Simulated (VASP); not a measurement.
# LiNi2P2 (I4/mmm) in VASP: single point with r2SCAN

Aim: the single point of LiNi2P2 with r2SCAN.

Everything below comes from runs of VASP 6.6.1. Logs are shortened: lines on timing, memory, paths and dates and some standing lists are left out, and cuts for length are marked.

**1. Starting point**

The structure is tetragonal, space group I4/mmm (No. 139). Conventional cell: a = 3.764 Å, b = 3.764 Å, c = 9.202 Å, α = 90.00°, β = 90.00°, γ = 90.00°. Li (site symmetry 4/mmm) has 8 P at 2.87 Å and 8 Ni at 2.97 Å as nearest neighbours. Ni (site symmetry -4m2) is surrounded by 4 P at 2.24 Å. Around P (site symmetry 4mm) lie 1 P at 2.16 Å and 4 Ni at 2.24 Å.

**2. Single point, r2SCAN, collinear spin, typed start**

File POSCAR:

```
LiNi2P2
1.0
   -1.8820000000      1.8820000000      4.6010000000
    1.8820000000     -1.8820000000      4.6010000000
    1.8820000000      1.8820000000     -4.6010000000
Li Ni P
1 2 2
Direct
    0.0000000000      0.0000000000      0.0000000000
    0.7500000000      0.2500000000      0.5000000000
    0.2500000000      0.7500000000      0.5000000000
    0.3828000000      0.3828000000      0.0000000000
    0.6172000000      0.6172000000      0.0000000000
```

File INCAR.step1:

```
SYSTEM = LiNi2P2
PREC = Accurate
ENCUT = 520
ISMEAR = 0
SIGMA = 0.1
LREAL = .FALSE.
LASPH = .TRUE.
NELM = 150
ISPIN = 2
MAGMOM = 0 2 2 0 0
LMAXMIX = 4
NBANDS = 28
GGA = PE
ALGO = Normal
EDIFF = 1E-4
LWAVE = .TRUE.
LCHARG = .FALSE.
```

File INCAR.step2:

```
SYSTEM = LiNi2P2
PREC = Accurate
ENCUT = 520
EDIFF = 1E-6
ISMEAR = 0
SIGMA = 0.1
LREAL = .FALSE.
LASPH = .TRUE.
NELM = 150
ALGO = Normal
ISIF = 2
LWAVE = .FALSE.
LCHARG = .TRUE.
ISPIN = 2
MAGMOM = 0 2 2 0 0
LORBIT = 11
LMAXMIX = 4
METAGGA = R2SCAN
LMIXTAU = .TRUE.
LELF = .TRUE.
LVHAR = .TRUE.
NBANDS = 28
ISTART = 1
```

File KPOINTS:

```
regular mesh
0
G
  6 6 6
  0 0 0
```

Potentials or basis: VASP PAW PBE potentials, release 64 (Li_sv, Ni, P).

Launch:

```console
$ cat potpaw_PBE.64/Li_sv/POTCAR potpaw_PBE.64/Ni/POTCAR potpaw_PBE.64/P/POTCAR > POTCAR
$ cp INCAR.step1 INCAR
$ mpirun -np 1 vasp_std > vasp.out
$ cp INCAR.step2 INCAR
$ mpirun -np 1 vasp_std > vasp.out
```

OUTCAR:

```text
SYSTEM = LiNi2P2
   PREC = Accurate
   ENCUT = 520
   EDIFF = 1E-6
   ISMEAR = 0
   LREAL = .FALSE.
   LASPH = .TRUE.
   NELM = 150
   ISIF = 2
   ISPIN = 2
   LORBIT = 11
   METAGGA = R2SCAN
   ISTART = 1

 ion  position               nearest neighbor table
   1  0.000  0.000  0.000-
   2  0.750  0.250  0.500-   4 2.24   5 2.24   4 2.24   5 2.24   3 2.66   3 2.66   3 2.66   3 2.66

   3  0.250  0.750  0.500-   4 2.24   5 2.24   4 2.24   5 2.24   2 2.66   2 2.66   2 2.66   2 2.66

   4  0.383  0.383  0.000-   5 2.16   3 2.24   2 2.24   3 2.24   2 2.24
   5  0.617  0.617  0.000-   4 2.16   2 2.24   3 2.24   2 2.24   3 2.24

  LATTYP: Found a body centered tetragonal cell.
 ALAT       =     3.7640000000
 C/A-ratio  =     2.4447396387

  Lattice vectors:

 A1 = (  -1.8820000000,   1.8820000000,   4.6010000000)
 A2 = (   1.8820000000,  -1.8820000000,   4.6010000000)
 A3 = (   1.8820000000,   1.8820000000,  -4.6010000000)

Analysis of symmetry for initial positions (statically):
=====================================================================
 Subroutine PRICEL returns:
 Original cell was already a primitive cell.

 Routine SETGRP: Setting up the symmetry group for a
 body centered tetragonal supercell.

 Subroutine GETGRP returns: Found 16 space group operations
 (whereof 16 operations were pure point group operations)
 out of a pool of 16 trial point group operations.

The static configuration has the point symmetry D_4h.

Analysis of symmetry for dynamics (positions and initial velocities):
=====================================================================
 Subroutine PRICEL returns:
 Original cell was already a primitive cell.

 Routine SETGRP: Setting up the symmetry group for a
 body centered tetragonal supercell.

 Subroutine GETGRP returns: Found 16 space group operations
 (whereof 16 operations were pure point group operations)
 out of a pool of 16 trial point group operations.

The dynamic configuration has the point symmetry D_4h.

Analysis of structural, dynamic, and magnetic symmetry:
=====================================================================
 Subroutine PRICEL returns:
 Original cell was already a primitive cell.

 Routine SETGRP: Setting up the symmetry group for a
 body centered tetragonal supercell.

 Subroutine GETGRP returns: Found 16 space group operations
 (whereof 16 operations were pure point group operations)
 out of a pool of 16 trial point group operations.

The overall configuration has the point symmetry D_4h.

 Subroutine INISYM returns: Found 16 space group operations
 (whereof 16 operations are pure point group operations),
 and found     1 'primitive' translations

----------------------------------------------------------------------------------------

                                     Primitive cell

  volume of cell :      65.1856

  direct lattice vectors                    reciprocal lattice vectors
    -1.882000000  1.882000000  4.601000000     0.000000000  0.265674814  0.108672028
     1.882000000 -1.882000000  4.601000000     0.265674814  0.000000000  0.108672028
     1.882000000  1.882000000 -4.601000000     0.265674814  0.265674814  0.000000000

  length of vectors
     5.315359724  5.315359724  5.315359724     0.287041315  0.287041315  0.375720925

  position of ions in fractional coordinates (direct lattice)
     0.000000000  0.000000000  0.000000000
     0.750000000  0.250000000  0.500000000
     0.250000000  0.750000000  0.500000000
     0.382800000  0.382800000  0.000000000
     0.617200000  0.617200000  0.000000000

  ion indices of the primitive-cell ions
   primitive index   ion index
                 1           1
                 2           2
                 3           3
                 4           4
                 5           5

----------------------------------------------------------------------------------------

 KPOINTS: regular mesh

Automatic generation of k-mesh.
 Grid dimensions read from file:
 generate k-points for:    6    6    6

 Generating k-lattice:

  Cartesian coordinates                     Fractional coordinates (reciprocal lattice)
     0.000000000  0.044279136  0.018112005     0.166666667 -0.000000000  0.000000000
     0.044279136  0.000000000  0.018112005    -0.000000000  0.166666667  0.000000000
     0.044279136  0.044279136  0.000000000     0.000000000  0.000000000  0.166666667

  Length of vectors
     0.047840219  0.047840219  0.062620154

  Shift w.r.t. Gamma in fractional coordinates (k-lattice)
     0.000000000  0.000000000  0.000000000

 Subroutine IBZKPT returns following result:
 ===========================================

 Found     30 irreducible k-points:

 Following reciprocal coordinates:
            Coordinates               Weight
  0.000000  0.000000  0.000000      1.000000
  0.166667 -0.000000  0.000000      8.000000
  0.333333 -0.000000  0.000000      8.000000
  0.500000  0.000000 -0.000000      4.000000
  0.166667  0.166667  0.000000      8.000000
  0.333333  0.166667  0.000000     16.000000
[... 16 lines left out ...]
 -0.333333 -0.333333  0.166667      8.000000
 -0.166667 -0.333333  0.166667      8.000000
 [... further k-points ...]
   k-points           NKPTS =     30   k-points in BZ     NKDIM =     30   number of bands    NBANDS=     28
   number of dos      NEDOS =    301   number of ions     NIONS =      5
   total plane-waves  NPLWV =  64000
   dimension x,y,z NGX =    40 NGY =   40 NGZ =   40
   dimension x,y,z NGXF=    80 NGYF=   80 NGZF=   80
   ions per type =               1   2   2
   NGX,Y,Z   is equivalent  to a cutoff of  12.51, 12.51, 12.51 a.u.
   NGXF,Y,Z  is equivalent  to a cutoff of  25.02, 25.02, 25.02 a.u.
 SYSTEM =  LiNi2P2
   PREC   = accura    normal or accurate (medium, high low for compatibility)
   ISTART =      1    job   : 0-new  1-cont  2-samecut
   ICHARG =      0    charge: 1-file 2-atom 10-const
   ISPIN  =      2    spin polarized calculation?
   LNONCOLLINEAR =      F non collinear calculations
   LSORBIT =      F    spin-orbit coupling
   LASPH  =      T    aspherical Exc in radial PAW
   ENCUT  =  520.0 eV  38.22 Ry    6.18 a.u.   9.88  9.88  9.88*2*pi/ulx,y,z
   NELM   =    150;   NELMIN=  2; NELMDL=  0     # of ELM steps
   EDIFF  = 0.1E-05   stopping-criterion for ELM
   LREAL  =      F    real-space projection
   EDIFFG = 0.1E-04   stopping-criterion for IOM
   NSW    =      0    number of steps for IOM
   IBRION =     -1    ionic relax: 0-MD 1-quasi-New 2-CG
   NFREE  =      0    steps in history (QN), initial steepest desc. (CG)
   ISIF   =      2    stress and relaxation
   ISYM   =      2    0-nonsym 1-usesym 2-fastsym
   POTIM  = 0.5000    time-step for ionic-motion
   TEBEG  =    0.0;   TEEND  =   0.0 temperature during run
   PSTRESS=    0.0 pullay stress
   NELECT =      33.0000    total number of electrons
   NUPDOWN=      -1.0000    fix difference up-down
   EMIN   =  10.00;   EMAX   =-10.00  energy-range for DOS
   EFERMI =   0.00;   METHOD = LEGACY
   ISMEAR =     0;   SIGMA  =   0.10  broadening in eV -4-tet -1-fermi 0-gaus
   EFERMI_NEDOS =   21; number of points for ismear=-14 and -15
   IALGO  =     38    algorithm
   IMIX   =      4    mixing-type and parameters
     AMIX     =   0.40;   BMIX     =  1.00
     AMIX_MAG =   1.60;   BMIX_MAG =  1.00
  volume/ion in A,a.u.               =      13.04        87.98
  Fermi-wavevector in a.u.,A,eV,Ry     =   1.304755  2.465630 23.162365  1.702386
  Thomas-Fermi vector in A             =   2.435670
   LORBIT       =     11    0 simple, 1 ext, 2 COOP (PROOUT), +10 PAW based schemes
   METAGGA = R2SCAN    functional components
   LHFCALC =     F    Hartree Fock is set to
   AEXX    =    0.0000 exact exchange contribution
   IVDW    =     0    specifies the selected vdW correction
   LEPSILON=     F    determine dielectric tensor
   LRPA    =     F    only Hartree local field effects (RPA)
 spin polarized calculation
 Gauss-broadening in eV      SIGMA  =   0.10
  energy-cutoff  :      520.00
  volume of cell :       65.19
 maximum number of plane-waves:      1790
   NGX = 19   NGY = 19   NGZ = 19

 number of electron      33.0000008 magnetization      -0.0000068

 Free energy of the ion-electron system (eV)
  ---------------------------------------------------
  ext. energy  EPLUGINS =         0.00000000
  ---------------------------------------------------
  free energy    TOTEN  =       -47.53278742 eV

  energy without entropy =      -47.51584133  energy(sigma->0) =      -47.52431438

 E-fermi :   7.7552     XC(G=0): -11.8059

 val. band max:        7.7466162989   @ k =  -0.3333   0.1667   0.0000
 cond. band min:       7.7557691271   @ k =   0.3333  -0.0000   0.0000
 fundamental gap:      0.0091528282
 Fermi energy:         7.7551589230

 spin component 1

 k-point     1 :       0.0000    0.0000    0.0000
  band No.  band energies     occupation
      1     -40.4467      1.00000
      2      -6.9141      1.00000
      3      -2.3648      1.00000
      4       0.0882      1.00000
      5       2.8185      1.00000
      6       2.8185      1.00000
[... 733 lines left out ...]
     27      17.9672      0.00000
     28      19.8200      0.00000

 [... further k-points ...]

 spin component 2

 k-point     1 :       0.0000    0.0000    0.0000
  band No.  band energies     occupation
      1     -40.4467      1.00000
      2      -6.9141      1.00000
      3      -2.3648      1.00000
      4       0.0882      1.00000
      5       2.8185      1.00000
      6       2.8185      1.00000
[... 733 lines left out ...]
     27      17.9672      0.00000
     28      19.7971      0.00000

 [... further k-points ...]

------------------------ aborting loop because EDIFF is reached ----------------------------------------

  FORCE on cell =-STRESS in cart. coord.  units (eV):
  Direction    XX          YY          ZZ          XY          YZ          ZX
  --------------------------------------------------------------------------------------
  -------------------------------------------------------------------------------------
  Total       -1.4791200     -1.4791200     -1.4186814      0.0000000      0.0000000      0.0000000
  in kB      -36.3548655    -36.3548655    -34.8693624      0.0000000      0.0000000      0.0000000
  external PRESSURE =     -35.8596978 kB  Pullay stress =       0.0000000 kB

 VOLUME and BASIS-vectors are now :
 -----------------------------------------------------------------------------
  energy-cutoff  :      520.00
  volume of cell :       65.19
      direct lattice vectors                 reciprocal lattice vectors
    -1.882000000  1.882000000  4.601000000     0.000000000  0.265674814  0.108672028
     1.882000000 -1.882000000  4.601000000     0.265674814  0.000000000  0.108672028
     1.882000000  1.882000000 -4.601000000     0.265674814  0.265674814  0.000000000

 POSITION                                       TOTAL-FORCE (eV/Angst)
 -----------------------------------------------------------------------------------
      0.00000      0.00000      0.00000        -0.000000     -0.000000     -0.000000
     -0.00000      1.88200      2.30050        -0.000000     -0.000000      0.000000
      1.88200     -0.00000      2.30050        -0.000000     -0.000000      0.000000
      0.00000      0.00000      3.52253         0.000000      0.000000     -0.345320
      0.00000      0.00000      5.67947         0.000000      0.000000      0.345320
 -----------------------------------------------------------------------------------
    total drift:                                0.000000     -0.000000     -0.000000

  FREE ENERGIE OF THE ION-ELECTRON SYSTEM (eV)
  ---------------------------------------------------
  free  energy   TOTEN  =       -47.5327874228 eV

  energy  without entropy=      -47.5158413293  energy(sigma->0) =      -47.52431438

 total charge

# of ion       s       p       d       tot
------------------------------------------
    1        2.006   0.013   0.000   2.019
    2        0.479   0.608   8.475   9.562
    3        0.479   0.608   8.475   9.562
    4        1.002   1.483   0.000   2.486
    5        1.002   1.483   0.000   2.486
--------------------------------------------------
tot          4.969   4.196  16.951  26.116

 magnetization (x)

# of ion       s       p       d       tot
------------------------------------------
    1        0.000  -0.000   0.000   0.000
    2       -0.000  -0.000  -0.000  -0.000
    3       -0.000  -0.000  -0.000  -0.000
    4       -0.000  -0.000   0.000  -0.000
    5       -0.000  -0.000   0.000  -0.000
--------------------------------------------------
tot         -0.000  -0.000  -0.000  -0.000
```

It took 4.6 min on 1 thread of Intel Xeon 6975P-C (Granite Rapids), shared host; peak memory 0.36 GiB.

What came out:

- Free energy: -47.5328 eV
- Largest force: 0.345 eV/Å
- Band gap on the k mesh: none (metal or under the smearing width)
- Net moment: 0.00 μB per cell
- Valence electrons inside the program's atomic spheres: Li 2.02; Ni 9.56; P 2.49

Forces in eV/Å, atoms in the order of the input:
```
Li   0.000  0.000  0.000
Ni   0.000  0.000  0.000
Ni   0.000  0.000  0.000
P    0.000  0.000 -0.345
P    0.000  0.000  0.345
```

Caveat: the k mesh is coarse (spacing up to 0.39 Å⁻¹), so the values aren't converged; the cutoff is under 1.25 times the usual one of these potentials, so pressure, stress and relaxed cells hold a basis-set (Pulay) error; the starting moments collapsed, and a magnetic state may lie lower; the PAW data sets were made with another functional, which shifts forces and pressure a little.
